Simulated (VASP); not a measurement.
Input of a VASP 6.6.1 run:

The input INCAR:

```
SYSTEM = Be2Al
PREC = Accurate ; ENCUT = 520
EDIFF = 1E-7 ; ISMEAR = 0
SIGMA = 0.1 ; LREAL = .FALSE.
LASPH = .TRUE. ; NELM = 60
ALGO = Normal ; ISIF = 2
LWAVE = .FALSE. ; LCHARG = .FALSE.
GGA = PE ; NBANDS = 10
```

File KPOINTS:

```
Automatic mesh
0
G
  6 6 6
  0 0 0
```

The input POSCAR:

```
Be2Al
1.0
    0.0000000000      2.4513690904      2.4513690904
    2.4513690904      0.0000000000      2.4513690904
    2.4513690904      2.4513690904      0.0000000000
Be Al
2 1
Direct
    0.2500000000      0.2500000000      0.2500000000
    0.7500000000      0.7500000000      0.7500000000
    0.0000000000      0.0000000000      0.0000000000
```

Potentials or basis: VASP PAW PBE potentials, release 64 (Be, Al).

The run is started by

```bash
$ cat potpaw_PBE.64/Be/POTCAR potpaw_PBE.64/Al/POTCAR > POTCAR
$ mpirun -np 1 vasp_std > vasp.out
```

(1) Estimate the band gap on the k mesh.

(2) Predict the pressure.

Results:

(1) none (metal or under the smearing width).

(2) 44.6 GPa.

Caveat: the k mesh is coarse (spacing up to 0.37 Å⁻¹), so the values aren't converged; so large a pressure means that the cell lies far from this level's equilibrium, or that cutoff or potentials fall short.

Run time: the PBE single point behind this (3 atoms in its input) needed 7.2 s of wall time on one MPI rank of Intel Xeon Platinum 8259CL (Skylake/Cascade Lake). The host was shared, so the time is rough.
